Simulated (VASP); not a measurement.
# A vacancy on the Au site in ZnAu

Wanted: what a vacancy on the Au site costs in ZnAu and how the lattice relaxes round it. The start is a cell from a database of measured crystal structures.

Calculated with VASP 6.6.1; PBE; plane waves and PAW (Au, Zn), in the first sound run; inputs show where later runs differ.

Report form: the programs' logs are mostly left out.

## Step 1: The host crystal

The structure is cubic, space group Pm-3m (No. 221). The conventional cell has a = 3.147 Å, b = 3.147 Å, c = 3.147 Å, α = 90.00°, β = 90.00°, γ = 90.00°. Au has 8 Zn at 2.73 Å nearest. Zn has 8 Au at 2.73 Å nearest. Farther neighbours are not listed.

## Step 2: The host at zero pressure

First cell and atoms are relaxed at a raised cutoff, so that later runs start from this functional's own cell.

File INCAR:

```
SYSTEM = ZnAu
PREC = Accurate
ENCUT = 360
EDIFF = 1E-06
NELM = 120
ISMEAR = 1
SIGMA = 0.15
LREAL = .FALSE.
ALGO = Normal
GGA = PE
NBANDS = 17
LASPH = .TRUE.
LORBIT = 11
LWAVE = .FALSE.
LCHARG = .FALSE.
KPAR = 4
IBRION = 2
NSW = 40
ISIF = 3
EDIFFG = -0.02
POTIM = 0.4
```

File POSCAR:

```
ZnAu
1.0
    3.1470000000      0.0000000000      0.0000000000
    0.0000000000      3.1470000000      0.0000000000
    0.0000000000      0.0000000000      3.1470000000
Au Zn
1 1
Direct
    0.0000000000      0.0000000000      0.0000000000
    0.5000000000      0.5000000000      0.5000000000
```

File KPOINTS:

```
Automatic mesh
0
Gamma
10 10 10
0 0 0
```

Potentials, in the order of the species: Au and Zn (PBE family, release 64).

Launch:

```console
$ mpirun -np 4 vasp_std
```

The job ended after 6.8 s (4 MPI ranks of Intel Xeon 6975P-C (Granite Rapids), shared host; peak memory 0.55 GiB).

This run has no spin polarisation. Its electron count is odd, so without a moment it is a metal by construction. The run keeps the 48 symmetry operations of its start, so it cannot find a distortion of lower symmetry.

Step by step:

| step | energy less that of the first step (eV) | largest force (eV/Å) | pressure (GPa) | volume (Å³) |
| --- | --- | --- | --- | --- |
| 1 | 0.0000 | 0.0000 | 4.19 | 31.17 |
| 2 | -0.0103 | 0.0000 | -1.70 | 32.66 |
| 3 | -0.0129 | 0.0000 | 0.07 | 32.18 |

| conventional cell, symmetrised | before | after | change |
| --- | --- | --- | --- |
| a (Å) | 3.147 | 3.181 | +1.1 % |
| b (Å) | 3.147 | 3.181 | +1.1 % |
| c (Å) | 3.147 | 3.181 | +1.1 % |
| volume (Å³/atom) | 15.58 | 16.09 | +3.3 % |

Final coordinates:

```cif
data_structure
_symmetry_space_group_name_H-M 'P 1'
_symmetry_Int_Tables_number 1
_cell_length_a 3.1808
_cell_length_b 3.1808
_cell_length_c 3.1808
_cell_angle_alpha 90.000
_cell_angle_beta 90.000
_cell_angle_gamma 90.000
_cell_volume 32.18
loop_
_atom_site_label
_atom_site_type_symbol
_atom_site_fract_x
_atom_site_fract_y
_atom_site_fract_z
_atom_site_occupancy
Au1 Au 0.00000 0.00000 0.00000 1
Zn2 Zn 0.50000 0.50000 0.50000 1
```

This step gave:

| Item | Value |
| --- | --- |
| electronic cycles | 26 |
| electrons | 23 |
| free energy (TOTEN) | -4.744 eV |
| energy at zero smearing | -4.744 eV |
| Fermi energy | 6.704 eV |
| metallic | yes |

The run ended after 3 ionic steps, 0.013 eV below its first step, once forces and stress met EDIFFG = -0.02.

## Step 3: The perfect supercell

System of this step: ZnAu. It takes space group Pm-3m (No. 221, cubic). Conventional cell: a = 3.181 Å, b = 3.181 Å, c = 3.181 Å, α = 90.00°, β = 90.00°, γ = 90.00°. Nearest to Au lie 8 Zn at 2.75 Å. Zn has 8 Au at 2.75 Å nearest. Farther neighbours are not listed.

The same cell, mesh and cutoff without the defect give the energy to subtract and, in a gapped host, the band edges to count from, so that most errors cancel.

File INCAR:

```
SYSTEM = ZnAu
PREC = Normal
ENCUT = 300
EDIFF = 1E-05
NELM = 120
ISMEAR = 1
SIGMA = 0.2
LREAL = Auto
ALGO = Fast
GGA = PE
NBANDS = 216
LASPH = .TRUE.
LORBIT = 11
LWAVE = .FALSE.
LCHARG = .FALSE.
KPAR = 4
```

File POSCAR:

```
ZnAu
1.0
    0.0000000000      6.3615771062      6.3615771062
    6.3615771062      0.0000000000      6.3615771062
    6.3615771062      6.3615771062      0.0000000000
Au Zn
16 16
Direct
    0.0000000000      0.0000000000      0.0000000000
    0.5000000000      0.0000000000      0.0000000000
    0.0000000000      0.5000000000      0.0000000000
    0.0000000000      0.0000000000      0.5000000000
    0.2500000000      0.2500000000      0.2500000000
    0.5000000000      0.5000000000      0.0000000000
    0.5000000000      0.0000000000      0.5000000000
    0.7500000000      0.2500000000      0.2500000000
    0.0000000000      0.5000000000      0.5000000000
    0.2500000000      0.7500000000      0.2500000000
    0.2500000000      0.2500000000      0.7500000000
    0.5000000000      0.5000000000      0.5000000000
    0.7500000000      0.7500000000      0.2500000000
    0.7500000000      0.2500000000      0.7500000000
    0.2500000000      0.7500000000      0.7500000000
    0.7500000000      0.7500000000      0.7500000000
    0.1250000000      0.1250000000      0.1250000000
    0.6250000000      0.1250000000      0.1250000000
    0.1250000000      0.6250000000      0.1250000000
    0.1250000000      0.1250000000      0.6250000000
    0.3750000000      0.3750000000      0.3750000000
    0.6250000000      0.6250000000      0.1250000000
    0.6250000000      0.1250000000      0.6250000000
    0.8750000000      0.3750000000      0.3750000000
    0.1250000000      0.6250000000      0.6250000000
    0.3750000000      0.8750000000      0.3750000000
    0.3750000000      0.3750000000      0.8750000000
    0.6250000000      0.6250000000      0.6250000000
    0.8750000000      0.8750000000      0.3750000000
    0.8750000000      0.3750000000      0.8750000000
    0.3750000000      0.8750000000      0.8750000000
    0.8750000000      0.8750000000      0.8750000000
```

File KPOINTS:

```
Automatic mesh
0
Gamma
3 3 3
0 0 0
```

Launch:

```console
$ mpirun -np 4 vasp_std
```

Wall time 33 s (4 MPI ranks); peak memory 1.3 GiB.

The k-mesh is coarse for a metal.

Numbers from this step:

* electronic cycles: 14
* electrons: 368
* free energy (TOTEN): -76.1755 eV
* energy at zero smearing: -76.1689 eV
* Fermi energy: 6.766 eV

The host is treated as a metal, as its relaxation found a gap under 0.3 eV or none, and only the neutral defect is run.

## Step 4: Reference Au

This step: PBE; plane waves and PAW (Au) (VASP 6.6.1).

System of this step: Au. The structure is cubic, space group Fm-3m (No. 225). Conventional cell: a = 4.080 Å, b = 4.080 Å, c = 4.080 Å, α = 90.00°, β = 90.00°, γ = 90.00°. Nearest to Au lie 12 Au at 2.88 Å.

The reference for Au is its crystal, relaxed at the cutoff of the large cell.

File INCAR:

```
SYSTEM = Au
PREC = Normal
ENCUT = 300
EDIFF = 1E-05
NELM = 120
ISMEAR = 1
SIGMA = 0.1
LREAL = Auto
ALGO = Fast
GGA = PE
NBANDS = 11
LASPH = .TRUE.
LORBIT = 11
LWAVE = .FALSE.
LCHARG = .FALSE.
KPAR = 4
IBRION = 2
NSW = 25
ISIF = 3
EDIFFG = -0.02
POTIM = 0.4
```

File POSCAR:

```
Au
1.0
    0.0000000000      2.0400000000      2.0400000000
    2.0400000000      0.0000000000      2.0400000000
    2.0400000000      2.0400000000      0.0000000000
Au
1
Direct
    0.0000000000      0.0000000000      0.0000000000
```

File KPOINTS:

```
Automatic mesh
0
Gamma
11 11 11
0 0 0
```

PAW data sets: Au (PBE family, release 64).

Launch:

```console
$ mpirun -np 4 vasp_std
```

Wall time 4 s (4 MPI ranks); peak memory 0.4 GiB; 7.3 s of CPU time.

Relaxation path:

| step | energy less that of the first step (eV) | largest force (eV/Å) | pressure (GPa) | volume (Å³) |
| --- | --- | --- | --- | --- |
| 1 | 0.0000 | 0.0000 | 8.27 | 16.98 |
| 2 | -0.0069 | 0.0000 | -4.57 | 18.76 |
| 3 | -0.0223 | 0.0000 | 0.05 | 17.88 |

| conventional cell, symmetrised | before | after | change |
| --- | --- | --- | --- |
| a (Å) | 4.080 | 4.151 | +1.7 % |
| b (Å) | 4.080 | 4.151 | +1.7 % |
| c (Å) | 4.080 | 4.151 | +1.7 % |
| volume (Å³/atom) | 16.98 | 17.88 | +5.3 % |

Final coordinates:

```xyz
1
Lattice="0.0000 2.0754 2.0754 2.0754 0.0000 2.0754 2.0754 2.0754 0.0000" Properties=species:S:1:pos:R:3 pbc="T T T"
Au    0.0000    0.0000    0.0000
```

This step gave:

```
electronic cycles   : 24
electrons           : 11
free energy (TOTEN) : -3.229 eV
Fermi energy        : 8.859 eV
```

The run ended after 3 ionic steps, 0.022 eV below its first step, once forces and stress met EDIFFG = -0.02.

Energy at zero smearing: -3.22947 eV.

## Step 5: Reference Zn

This step: PBE; plane waves and PAW (Zn) (VASP 6.6.1).

System of this step: Zn. The structure is hexagonal, space group P6_3/mmc (No. 194). Conventional cell: a = 2.660 Å, b = 2.660 Å, c = 4.937 Å, α = 90.00°, β = 90.00°, γ = 120.00°. Nearest to Zn lie 12 Zn at 2.66 to 2.91 Å.

Zn is not exchanged here; its energy serves the host's formation enthalpy.

Edit INCAR of step 4 so:

```diff
@@ -1,2 +1,2 @@
-SYSTEM = Au
+SYSTEM = Zn
 PREC = Normal
@@ -10,4 +10,3 @@
 GGA = PE
-NBANDS = 11
-LASPH = .TRUE.
+NBANDS = 18
 LORBIT = 11
@@ -16,2 +15,3 @@
 KPAR = 4
+LASPH = .TRUE.
 IBRION = 2
```

File POSCAR:

```
Zn
1.0
    2.6600000000      0.0000000000      0.0000000000
   -1.3300000000      2.3036275741      0.0000000000
    0.0000000000      0.0000000000      4.9369600000
Zn
2
Direct
    0.0000000000      0.0000000000      0.0000000000
    0.3333333333      0.6666666667      0.5000000000
```

File KPOINTS:

```
Automatic mesh
0
Gamma
11 11 6
0 0 0
```

Potentials, in the order of the species: Zn (PBE family, release 64).

Launch:

```console
$ mpirun -np 4 vasp_std
```

The job ended after 11 s (4 MPI ranks; peak memory 0.45 GiB).

The run keeps the 24 symmetry operations of its start, so it cannot find a distortion of lower symmetry.

The steps of the relaxation:

| step | energy less that of the first step (eV) | largest force (eV/Å) | pressure (GPa) | volume (Å³) |
| --- | --- | --- | --- | --- |
| 1 | 0.0000 | 0.0000 | 0.14 | 30.25 |
| 2 | -0.0013 | 0.0000 | 0.97 | 30.30 |
| 3 | -0.0051 | 0.0000 | -0.51 | 30.43 |
| 4 | -0.0055 | 0.0000 | -0.22 | 30.18 |
| 5 | -0.0055 | 0.0000 | -0.07 | 30.17 |
| 6 | -0.0056 | 0.0000 | -0.57 | 30.10 |
| 7 | -0.0045 | 0.0000 | 0.60 | 29.90 |
| 8 | -0.0055 | 0.0000 | 0.45 | 30.03 |
| 9 | -0.0056 | 0.0000 | 0.68 | 30.07 |
| 10 | -0.0056 | 0.0000 | -0.11 | 30.08 |

| conventional cell, symmetrised | before | after | change |
| --- | --- | --- | --- |
| a (Å) | 2.660 | 2.681 | +0.8 % |
| b (Å) | 2.660 | 2.681 | +0.8 % |
| c (Å) | 4.937 | 4.833 | -2.1 % |
| volume (Å³/atom) | 15.13 | 15.04 | -0.6 % |

The relaxed structure:

```xyz
2
Lattice="2.6811 0.0000 0.0000 -1.3406 2.3219 0.0000 0.0000 0.0000 4.8326" Properties=species:S:1:pos:R:3 pbc="T T T"
Zn    0.0000    0.0000    0.0000
Zn    0.0000    1.5479    2.4163
```

Numbers from this step:

- electronic cycles: 58
- electrons: 24
- free energy (TOTEN): -2.210 eV
- Fermi energy: 3.216 eV

The run ended after 10 ionic steps, 0.006 eV below its first step, once forces and stress met EDIFFG = -0.02.

Energy at zero smearing: -2.20959 eV.

## Step 6: Relaxing the defect

This step: PBE; plane waves and PAW (Au, Zn) (VASP 6.6.1).

System of this step: Zn16Au15. The cell holds 31 atoms: 15 Au and 16 Zn. Its edges and angles: a = 8.997 Å, b = 8.997 Å, c = 8.997 Å, α = 60.0°, β = 60.0°, γ = 60.0°. It derives from ZnAu. Nearest the centre at fractional (0.000, 0.000, 0.000): Zn31 at 2.75 Å, Zn28 at 2.75 Å, Zn17 at 2.75 Å, Zn29 at 2.75 Å, Zn19 at 2.75 Å, Zn18 at 2.75 Å, Zn30 at 2.75 Å, Zn16 at 2.75 Å.

The host is treated as a metal, since its gap is under 0.3 eV or closed. The run keeps 48 symmetry operations, which cuts the number of k-points but bars distortions that break them. The atoms relax at the host's fixed cell.

File INCAR:

```
SYSTEM = Zn16Au15
PREC = Normal
ENCUT = 300
EDIFF = 1E-05
NELM = 120
ISMEAR = 1
SIGMA = 0.2
LREAL = Auto
ALGO = Fast
GGA = PE
NBANDS = 208
LASPH = .TRUE.
LORBIT = 11
LWAVE = .FALSE.
LCHARG = .TRUE.
KPAR = 4
IBRION = 2
NSW = 50
ISIF = 2
EDIFFG = -0.03
POTIM = 0.4
MAXMIX = 40
ISYM = 2
```

File POSCAR:

```
Zn16Au15
1.0
    0.0000000000      6.3615771062      6.3615771062
    6.3615771062      0.0000000000      6.3615771062
    6.3615771062      6.3615771062      0.0000000000
Au Zn
15 16
Direct
    0.5000000000      0.0000000000      0.0000000000
    0.0000000000      0.5000000000      0.0000000000
    0.0000000000      0.0000000000      0.5000000000
    0.2500000000      0.2500000000      0.2500000000
    0.5000000000      0.5000000000      0.0000000000
    0.5000000000      0.0000000000      0.5000000000
    0.7500000000      0.2500000000      0.2500000000
    0.0000000000      0.5000000000      0.5000000000
    0.2500000000      0.7500000000      0.2500000000
    0.2500000000      0.2500000000      0.7500000000
    0.5000000000      0.5000000000      0.5000000000
    0.7500000000      0.7500000000      0.2500000000
    0.7500000000      0.2500000000      0.7500000000
    0.2500000000      0.7500000000      0.7500000000
    0.7500000000      0.7500000000      0.7500000000
    0.1250000000      0.1250000000      0.1250000000
    0.6250000000      0.1250000000      0.1250000000
    0.1250000000      0.6250000000      0.1250000000
    0.1250000000      0.1250000000      0.6250000000
    0.3750000000      0.3750000000      0.3750000000
    0.6250000000      0.6250000000      0.1250000000
    0.6250000000      0.1250000000      0.6250000000
    0.8750000000      0.3750000000      0.3750000000
    0.1250000000      0.6250000000      0.6250000000
    0.3750000000      0.8750000000      0.3750000000
    0.3750000000      0.3750000000      0.8750000000
    0.6250000000      0.6250000000      0.6250000000
    0.8750000000      0.8750000000      0.3750000000
    0.8750000000      0.3750000000      0.8750000000
    0.3750000000      0.8750000000      0.8750000000
    0.8750000000      0.8750000000      0.8750000000
```

File KPOINTS:

```
Automatic mesh
0
Gamma
3 3 3
0 0 0
```

Potentials, in the order of the species: Au and Zn (PBE family, release 64).

Launch:

```console
$ mpirun -np 4 vasp_std
```

It took 3.6 min on 4 MPI ranks; peak memory 1.4 GiB; 14 min of CPU time.

The steps of the relaxation:

| step | energy less that of the first step (eV) | largest force (eV/Å) |
| --- | --- | --- |
| 1 | 0.0000 | 0.3350 |
| 2 | -0.0529 | 0.2755 |
| 3 | -0.1386 | 0.1764 |
| 4 | -0.1358 | 0.2899 |
| 5 | -0.1680 | 0.0900 |
| 6 | -0.1680 | 0.0992 |
| 7 | -0.1681 | 0.0926 |
| 8 | -0.1777 | 0.0654 |
| 9 | -0.1867 | 0.0431 |
| 10 | -0.1790 | 0.1192 |
| 11 | -0.1880 | 0.0424 |
| 12 | -0.1899 | 0.0300 |

The atoms that moved most (Å):

| atom | dx | dy | dz | length |
| --- | --- | --- | --- | --- |
| Zn28 | -0.058 | -0.058 | 0.058 | 0.100 |
| Zn29 | -0.058 | 0.058 | -0.058 | 0.100 |
| Zn19 | 0.058 | 0.058 | -0.058 | 0.100 |
| Zn18 | 0.058 | -0.058 | 0.058 | 0.100 |
| Zn17 | -0.058 | 0.058 | 0.058 | 0.100 |
| Zn30 | 0.058 | -0.058 | -0.058 | 0.100 |
| Zn16 | -0.058 | -0.058 | -0.058 | 0.100 |
| Zn31 | 0.058 | 0.058 | 0.058 | 0.100 |

Final coordinates:

```cif
data_structure
_symmetry_space_group_name_H-M 'P 1'
_symmetry_Int_Tables_number 1
_cell_length_a 8.9966
_cell_length_b 8.9966
_cell_length_c 8.9966
_cell_angle_alpha 60.000
_cell_angle_beta 60.000
_cell_angle_gamma 60.000
_cell_volume 514.90
loop_
_atom_site_label
_atom_site_type_symbol
_atom_site_fract_x
_atom_site_fract_y
_atom_site_fract_z
_atom_site_occupancy
Au1 Au 0.50000 0.00000 0.00000 1
Au2 Au 0.00000 0.50000 0.00000 1
Au3 Au 0.00000 0.00000 0.50000 1
Au4 Au 0.25000 0.25000 0.25000 1
Au5 Au 0.50000 0.50000 0.00000 1
Au6 Au 0.50000 0.00000 0.50000 1
Au7 Au 0.75444 0.24556 0.24556 1
Au8 Au 0.00000 0.50000 0.50000 1
Au9 Au 0.24556 0.75444 0.24556 1
Au10 Au 0.24556 0.24556 0.75444 1
Au11 Au 0.50000 0.50000 0.50000 1
Au12 Au 0.75444 0.75444 0.24556 1
Au13 Au 0.75444 0.24556 0.75444 1
Au14 Au 0.24556 0.75444 0.75444 1
Au15 Au 0.75000 0.75000 0.75000 1
Zn16 Zn 0.12046 0.12046 0.12046 1
Zn17 Zn 0.63863 0.12046 0.12046 1
Zn18 Zn 0.12046 0.63863 0.12046 1
Zn19 Zn 0.12046 0.12046 0.63863 1
Zn20 Zn 0.37559 0.37559 0.37559 1
Zn21 Zn 0.62441 0.62441 0.12676 1
Zn22 Zn 0.62441 0.12676 0.62441 1
Zn23 Zn 0.87324 0.37559 0.37559 1
Zn24 Zn 0.12676 0.62441 0.62441 1
Zn25 Zn 0.37559 0.87324 0.37559 1
Zn26 Zn 0.37559 0.37559 0.87324 1
Zn27 Zn 0.62441 0.62441 0.62441 1
Zn28 Zn 0.87954 0.87954 0.36137 1
Zn29 Zn 0.87954 0.36137 0.87954 1
Zn30 Zn 0.36137 0.87954 0.87954 1
Zn31 Zn 0.87954 0.87954 0.87954 1
```

This step gave:

```yaml
electronic_cycles: 101
electrons: 357
free_energy_toten: -72.4648 eV
energy_at_zero_smearing: -72.4720 eV
fermi_energy: 6.18 eV
```

Valence density in the ac plane at fractional y = 0.000, through the centre, with atoms of Au within 0.45 Å of it. It is the smooth field of the valence electrons, not physical close to the nuclei.

Values in e/Å³, 13 rows by 16 columns, each cell a mean:
```
0.0 0.0 0.1 0.1 0.2 0.2 0.4 1.8 3.1 2.0 0.5 0.2 0.2 0.1 0.1 0.0
0.1 0.0 0.1 0.1 0.3 0.3 0.2 0.3 0.7 0.8 0.3 0.2 0.3 0.4 0.2 0.1
0.1 0.1 0.1 0.1 0.2 0.3 0.3 0.1 0.2 0.2 0.2 0.1 0.2 0.3 0.3 0.2
0.2 0.2 0.3 0.2 0.2 0.2 0.2 0.2 0.1 0.2 0.3 0.2 0.1 0.2 0.2 0.2
0.3 0.2 0.3 0.3 0.2 0.2 0.5 0.5 0.3 0.2 0.3 0.3 0.2 0.2 0.5 0.5
1.9 0.6 0.2 0.2 0.2 0.3 1.3 2.6 1.9 0.6 0.2 0.2 0.2 0.3 1.2 2.6
3.9 1.8 0.4 0.1 0.1 0.2 0.9 3.0 3.9 1.8 0.4 0.1 0.1 0.2 0.8 3.0
1.8 1.5 0.5 0.2 0.2 0.2 0.3 0.8 1.8 1.5 0.5 0.2 0.2 0.2 0.3 0.8
0.3 0.3 0.2 0.2 0.2 0.3 0.2 0.2 0.3 0.3 0.2 0.2 0.3 0.4 0.3 0.2
0.2 0.2 0.2 0.1 0.1 0.2 0.2 0.1 0.1 0.2 0.2 0.2 0.2 0.3 0.3 0.2
0.1 0.2 0.4 0.3 0.2 0.2 0.2 0.2 0.2 0.2 0.4 0.3 0.2 0.1 0.1 0.1
0.1 0.1 0.3 0.3 0.2 0.3 0.9 1.4 0.8 0.3 0.2 0.3 0.2 0.1 0.0 0.0
0.0 0.0 0.1 0.1 0.2 0.3 1.3 3.3 3.3 1.2 0.2 0.2 0.1 0.1 0.0 0.0
```
Columns run along a (9.0 Å), rows up along c (9.0 Å). Atoms in or near the plane, at fractional coordinates: Au at (0.50, 0.00), Au at (0.00, 0.50), Au at (0.50, 0.50).

The run ended after 12 ionic steps, 0.190 eV below its first step, once the forces on the free atoms met EDIFFG = -0.03.

The 8 first neighbours (Zn) lie 2.75 Å from the site in the perfect crystal and 2.65 Å on average after the relaxation (-3.6 %).

## Step 7: Formation energies

This step: point defect, PBE; plane waves and PAW (VASP 6.6.1).

This step runs nothing: it gathers the runs above.

This step gave:

```
formation energy of the neutral defect : 0.4675 eV
host formation enthalpy                : -0.2131 eV/atom
```

Formation energy:

| formation energy (eV) | largest move (Å) |
| --- | --- |
| 0.4675 | 0.1001 |

The formation energy is the energy of the relaxed defect cell less that of the perfect cell, with each removed atom booked to its reference and each added atom taken from it.

References, in eV an atom: Au -3.229 (crystal Fm-3m) and Zn -1.105 (crystal P6_3/mmc). They were run at the supercell's cutoff and functional, without U, and count both elements from their own phases.

## Step 8: Results

```
formation energy at charge 0 : 0.467 eV
host formation enthalpy      : -0.213 eV/atom
```

What this shows: A vacancy on the Au site costs 0.47 eV, with every exchanged atom at the energy of its element. The 8 first neighbours (Zn) lie 2.75 Å from the site in the perfect crystal and 2.65 Å on average after the relaxation (-3.6 %). With metallic smearing the value can move by tenths of an eV with the k mesh. The supercell of 32 atoms is small, so interactions between images remain.

[Lines on the potential files, build, host, timing and source positions are cut from VASP's logs without a mark.]

[Logs are printed without paths, hosts, clocks, repeated set-up lines and the standing remarks that a program may print on its own settings, such as how far it seeks lower states.]

[Hosts, paths, dates, database ids (printed as entryN), source tags and the programs' standing remarks are cut or masked in the printed files.]

[Runs that stopped without an error message from VASP are left out.]

[In band tables of VASP the shares of atoms and orbitals are scaled to a sum of 1 inside the atoms' spheres.]
